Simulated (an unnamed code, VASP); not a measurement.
# GaAsO4 (C222_1): VASP beside the unnamed code, part 2 of 2

Wanted: the spread between two codes on one cell, functional and k mesh. The cell is taken from a series of runs on this material, whose earlier steps may have relaxed, scaled, displaced or heated it; both programs get it as it stands.

VASP 6.6.1 and the unnamed code.

So far: Starting point; VASP: relaxation of cell and atoms, PBEsol.

### Step 3. The unnamed code: relaxation of cell and atoms, PBEsol

Level of this step: the unnamed code beside VASP: Kohn-Sham DFT, plane waves, PBEsol (unnamed code).

The unnamed code runs on its default PAW (the set named soft_2) files.

The same cell, functional and mesh now go to the unnamed code.

input.yaml reads:

```yaml
crystal:
  lattice:
    - [3.5117712, -3.5239975, 0.0]
    - [3.5117712, 3.5239975, 0.0]
    - [0.0, 0.0, 7.141761]
  atoms:
    - { symbol: Ga, position: [0.82772205, 0.82772205, 0.5] }
    - { symbol: Ga, position: [0.17227795, 0.17227795, 0.0] }
    - { symbol: As, position: [0.66764642, 0.33235358, 0.25] }
    - { symbol: As, position: [0.33235358, 0.66764642, 0.75] }
    - { symbol: O, position: [0.77619908, 0.18642476, 0.45007725] }
    - { symbol: O, position: [0.81357524, 0.22380092, 0.04992275] }
    - { symbol: O, position: [0.22380092, 0.81357524, 0.95007725] }
    - { symbol: O, position: [0.18642476, 0.77619908, 0.54992275] }
    - { symbol: O, position: [0.3349861, 0.27601683, 0.21955883] }
    - { symbol: O, position: [0.72398317, 0.6650139, 0.28044117] }
    - { symbol: O, position: [0.6650139, 0.72398317, 0.71955883] }
    - { symbol: O, position: [0.27601683, 0.3349861, 0.78044117] }
basis:
  ecutwfc: 420
  xc_grid: 2
hamiltonian:
  xc: pbesol
kpoints:
  mp_grid: { grid: [6, 6, 4] }
scf:
  occupations: { method: fixed }
  max_iter: 100
relax:
  f_tol: 0.005
  max_steps: 60
  cell: {}
output:
  forces: true
  stress: true
checkpoint:
  write: "../cell.run"
  compress: false
  write_wavefunctions: false
  write_every: 100000
```

Launch:

```
$ dft run input.yaml --threads 4 --pin off --max-ram 7536MiB --backend cpu --events-out ev --progress --plain --runs-dir out
```

Numbers of over 12 decimals in the logs are rounded to 6 here.

The log of the run:

```text
Engine: dft, x86_64-unknown-linux-gnu
Pseudopotentials: kind: paw
Pseudopotential: Ga, paw, valence charge 13, recommended cutoff 420 eV (normal), Ga.paw
Pseudopotential: As, paw, valence charge 15, recommended cutoff 420 eV (normal), As.paw
Pseudopotential: O, paw, valence charge 6, recommended cutoff 420 eV (normal), O.paw
Functional definition: PBEsol
  exchange = pbesol_x
  correlation = pbesol_c
Crystal: 12 atoms, lattice volume = 176.765 Å³
Basis set: ecut = 420 eV, 3483 PW (Γ), exchange–correlation on 72×72×96 points (8 copies of the dense FFT grid, shifted against one another)
Bands: 64, of which v1, the nominal top of the filled ones, is band 52 counted from 1 (51 counted from 0)
Symmetry: 4 space group operations
Space group: C2221 (ITA 20), of the structure as read, at distance tolerance 5.6e-5 Å
k-points: 39 of 144 (time reversal used)
Non-local potential: Ga, projectors of the file, l = 0: 2, l = 1: 2, l = 2: 3, l = 3: 1
Non-local potential: As, projectors of the file, l = 0: 2, l = 1: 2, l = 2: 3, l = 3: 1
Non-local potential: O, projectors of the file, l = 0: 2, l = 1: 2, l = 2: 1
PAW form: soft (Blöchl's): semilocal exchange-correlation on the pseudo side does not see the compensation charge
PAW frozen core: Ga, regenerated for the run's functional, and the local potential with it (the file was generated under x = pbe(κ = 0.804, μ = 0.219515), c = pbe(β = 0.066725))
PAW frozen core: As, regenerated for the run's functional, and the local potential with it (the file was generated under x = pbe(κ = 0.804, μ = 0.219515), c = pbe(β = 0.066725))
PAW frozen core: O, regenerated for the run's functional, and the local potential with it (the file was generated under x = pbe(κ = 0.804, μ = 0.219515), c = pbe(β = 0.066725))
PAW one-centre angular grid: Ga, 590 points (default); XC on 64 Gauss nodes
PAW one-centre angular grid: As, 590 points (default); XC on 64 Gauss nodes
PAW one-centre angular grid: O, 110 points (default); XC on 64 Gauss nodes
Initial density: superposition of atomic densities (neutral atoms: chi_scale 0, normalization atom), corrected by the library's trained network
Initial wavefunctions: pseudopotential atomic-orbital guess
Functional: x = pbesol(κ = 0.804, μ = 0.123457), c = pbesol(β = 0.046)
SCF iter   1: F=—  HF=-21597.054348 eV  |F-HF|=—  |Δ(HF+E_count)|=         —  Δρ=1.24e-2  dr2=2.11e-1  ethr=1.77e-3  ⟨swp⟩=4.2  Hψ=8942  notcnv=0  defer=385
preconditioner: auto → Resta (q_TF=auto, 2.497 Å⁻¹)  ε∞=3.6  [insulator: Δε(μ)=3.259 eV  Ē_g=16.020 eV  n_scr=36 (ndim 8)  ℏωp=25.6 eV  f_vac=0.229  ε∞_Penn≈3.6]
SCF iter   2: F=—  HF=-21596.995702 eV  |F-HF|=—  |Δ(HF+E_count)|=   5.86e-2  Δρ=1.74e-3  dr2=2.85e-3  ethr=2.03e-4  ⟨swp⟩=2.0  Hψ=3840  notcnv=0  defer=390
SCF iter   3: F=—  HF=-21596.995495 eV  |F-HF|=—  |Δ(HF+E_count)|=   2.07e-4  Δρ=7.40e-4  dr2=8.45e-4  ethr=2.74e-6  ⟨swp⟩=2.0  Hψ=4309  notcnv=0  defer=312
automatic band count: iteration 3 solves 62 bands in place of 64: the levels show a gap, and the empty bands left out lie too high to hold charge; the band table lists the bands solved (type scf.n_extra_bands for more)
SCF iter   4: F=—  HF=-21596.995701 eV  |F-HF|=—  |Δ(HF+E_count)|=   2.06e-4  Δρ=2.92e-4  dr2=1.37e-4  ethr=8.12e-7  ⟨swp⟩=2.5  Hψ=3832  notcnv=0  defer=312
SCF iter   5: F=—  HF=-21596.995723 eV  |F-HF|=—  |Δ(HF+E_count)|=   2.23e-5  Δρ=6.92e-5  dr2=1.17e-5  ethr=1.32e-7  ⟨swp⟩=2.2  Hψ=3817  notcnv=0  defer=250
SCF iter   6: F=—  HF=-21596.995820 eV  |F-HF|=—  |Δ(HF+E_count)|=   9.68e-5  Δρ=3.02e-5  dr2=2.00e-6  ethr=1.12e-8  ⟨swp⟩=2.0  Hψ=4231  notcnv=0  defer=218
SCF iter   7: F=—  HF=-21596.995822 eV  |F-HF|=—  |Δ(HF+E_count)|=   2.25e-6  Δρ=8.41e-6  dr2=1.43e-7  ethr=1.93e-9  ⟨swp⟩=2.0  Hψ=4223  notcnv=0  defer=218
SCF iter   8: F=-21596.995822 eV  HF=-21596.995822 eV  |F-HF|=1.49e-8  |Δ(HF+E_count)|=   3.21e-7  Δρ=3.14e-6  dr2=1.80e-8  ethr=9.62e-11  ⟨swp⟩=4.0  Hψ=7546  notcnv=0
SCF 1 converged in 8 iterations: F = -21596.995822 eV  dr2 = 1.80e-8
  greatest PAW one-centre occupation: 1.000 electrons in one spin orbital (limit 2), on the As atom at site 3 (counted from 0), in its partial waves of l = 2
relax step   1: F+E_penalty+E_count = -21596.99582241 eV  Δ(F+E_penalty+E_count) = +0.000e0 eV  max|allowed force component| = 1.308e-1 eV/Å  Δτ_max = 0.0000 Å  P = +0.612 GPa  Ω = 176.765 Å³  (8 SCF iters, dr2 threshold 1.00e-7 eV, accepted)
[...]
relax step   7: F+E_penalty+E_count = -21597.00308235 eV  Δ(F+E_penalty+E_count) = +3.233e-3 eV  max|allowed force component| = 1.228e-2 eV/Å  Δτ_max = 0.0078 Å  P = +0.002 GPa  Ω = 180.302 Å³  energy of the carried Pulay correction = -3.496e-3 eV  (7 SCF iters, dr2 threshold 2.70e-8 eV, accepted)
[...]
relax step   8: F+E_penalty+E_count = -21597.00310966 eV  Δ(F+E_penalty+E_count) = -2.731e-5 eV  max|allowed force component| = 2.104e-3 eV/Å  Δτ_max = 0.0015 Å  P = -0.003 GPa  Ω = 180.308 Å³  energy of the carried Pulay correction = -3.504e-3 eV  (6 SCF iters, dr2 threshold 9.42e-9 eV, accepted)
[...]
relax step   9: F+E_penalty+E_count = -21597.00666089 eV  Δ(F+E_penalty+E_count) = -3.551e-3 eV  max|allowed force component| = 2.117e-3 eV/Å  Δτ_max = 0.0000 Å  P = +0.013 GPa  Ω = 180.308 Å³  stress off target by 1.56e-2 GPa  SCF on the basis re-selected at this cell (its energy is not comparable with the rows above)  (6 SCF iters)
basis re-selected at this cell: Δ(F+E_penalty+E_count) = -3.551e-3 eV, ΔP = +0.016 GPa vs the last step (what re-selecting the basis moved, of the pressure what is left beyond the Pulay correction that the steps carried, after the strain that the cell walked since its last selection, with what the two solves' SCF thresholds leave and, on support functions, any second-order correction that the steps lacked; it is no m [...]
SCF converged after 6 iterations
Free energy (F): -21597.006661 eV
Harris-Foulkes:  -21597.006661 eV  (|F-HF|=4.37e-11)
Internal energy: -21597.006661 eV  (E = F + TS)
E sigma→0 (E₀):  -21597.006661 eV
Fermi energy:    2.635381 eV
--- Per-component energies (eV) ---
  E_band       = -1085.946326
  E_kinetic    = 1832.075950
  E_local      = -13372.633336  (includes V_loc(G=0)·N_el)
  E_nonlocal   = -67.162428
  E_hartree    = 6115.041412
  E_xc         = -865.622396
  E_vxc        = -1008.437407  (∫ρ·V_xc dr)
  E_paw        = -8736.899510  (= ΣΔE_a)
  E_vpaw       = -699.891509  (= ΣTr[D̂ρ^β])
  E_aug_tail   = 0.019196  (compensation charges beyond the density's cutoff)
  E_ewald      = -6505.766665
  E_core_change = 3.941116  (= ΣΔE_core)
  E_smearing   = -0.000000  (= −TS)
  E_closure    = 0.000000  (closes the sum)
  Σ components = -21597.006661   (vs F -21597.006661, Δ=0.00e0)
--- Forces (eV/Å), atoms counted from 1 ---
  atom   1  Ga    -0.00015458     0.00000000    -0.00000000
  atom   2  Ga     0.00015458     0.00000000    -0.00000000
  atom   3  As     0.00000000     0.00211724     0.00000000
  atom   4  As     0.00000000    -0.00211724     0.00000000
  atom   5  O     -0.00002445     0.00024825    -0.00030742
  atom   6  O      0.00002445     0.00024825     0.00030742
  atom   7  O      0.00002445    -0.00024825    -0.00030742
  atom   8  O     -0.00002445    -0.00024825     0.00030742
  atom   9  O      0.00062600    -0.00094089    -0.00006218
  atom  10  O     -0.00062600    -0.00094089     0.00006218
  atom  11  O     -0.00062600     0.00094089    -0.00006218
  atom  12  O      0.00062600     0.00094089     0.00006218
  max |Σ_I F_I| component: 5.72e-17 eV/Å
--- Stress (GPa, compression-positive) ---
        0.015556      -0.000000       0.000000
       -0.000000       0.011408      -0.000000
        0.000000      -0.000000       0.011587
  P = ⅓ Tr σ = 0.0128 GPa (0.128 kbar)
--- Relaxed structure (7 steps of the walk, 7 accepted, 2 SCFs on fresh bases) ---
  F+E_penalty+E_count = -21597.00666089 eV   max|allowed force component| = 2.117e-3 eV/Å   (the final SCF, on the basis selected at the relaxed cell)
  cell:  # Å, volume = 180.3085 Å³
    - [3.533501, -3.533147, -3.37906277576271e-18]
    - [3.533501, 3.533147, -3.3790627757627123e-18]
    - [-6.8718767180771555e-18, 0, 7.221362]
  atoms:
    - { symbol: Ga, position: [0.821668, 0.821668, 0.500000] }
    - { symbol: Ga, position: [0.178332, 0.178332, -3.2545651562727413e-19] }
    - { symbol: As, position: [0.672922, 0.327078, 0.250000] }
    - { symbol: As, position: [0.327078, 0.672922, 0.75] }
    - { symbol: O, position: [0.776910, 0.179986, 0.448800] }
    - { symbol: O, position: [0.820014, 0.223090, 0.051200] }
    - { symbol: O, position: [0.223090, 0.820014, 0.948800] }
    - { symbol: O, position: [0.179986, 0.776910, 0.551200] }
    - { symbol: O, position: [0.340774, 0.274025, 0.217992] }
    - { symbol: O, position: [0.725975, 0.659226, 0.282008] }
    - { symbol: O, position: [0.659226, 0.725975, 0.717992] }
    - { symbol: O, position: [0.274025, 0.340774, 0.782008] }
```

Wall time 60 s (4 threads of Intel Xeon Platinum 8259CL at 2.50GHz (Skylake/Cascade Lake), shared host); peak memory 0.79 GiB.

### Step 4. Differences

Known differences besides the potentials themselves: fixed occupations in the unnamed code, narrow Gaussian smearing in VASP; the data sets hold 104 valence electrons in the unnamed code (on its default PAW (the set named soft_2) files) and 84 in VASP; the cutoff is 420 eV in the unnamed code and 600 eV in VASP; the unnamed code makes its cores anew for this functional, VASP keeps those of its PBE data sets; the unnamed code adds a Pulay correction to the stress that steers its cell, VASP none. Total energies have different zeros and are not compared.

Both answers:

```tsv
quantity	unnamed code	VASP	difference
volume (Å³)	180.31	178.48	+1.02 %
edge a after relaxation, in the typed setting (Å)	4.997	4.972	+0.50 %
edge c after relaxation, in the typed setting (Å)	7.221	7.220	+0.02 %
```

### Step 5. Results

```
difference in volume (relaxation of cell and atoms, PBEsol) : 1.0 %
```

The difference in volume is 1.0 % (relaxation of cell and atoms, PBEsol), within the 1.2 % picked in this series as the mark of a large difference, as far as the stopping tolerances let one tell. The data sets hold unlike numbers of valence electrons (104 in the unnamed code and 84 in VASP), so part of the differences may come from the potentials. Such differences can come from data sets, numerical settings and the points named under the comparisons, not from the functional's error against experiment.

[Lines on the potential files, build, host, timing and source positions are cut from VASP's logs without a mark.]

[Logs are printed without paths, hosts, clocks, repeated set-up lines and the standing remarks that a program may print on its own settings, such as how far it seeks lower states.]

[Hosts, paths, dates, database ids (printed as entryN), source tags and the programs' standing remarks are cut or masked in the printed files.]

[VASP runs that did not converge can be left out without a line of their own.]
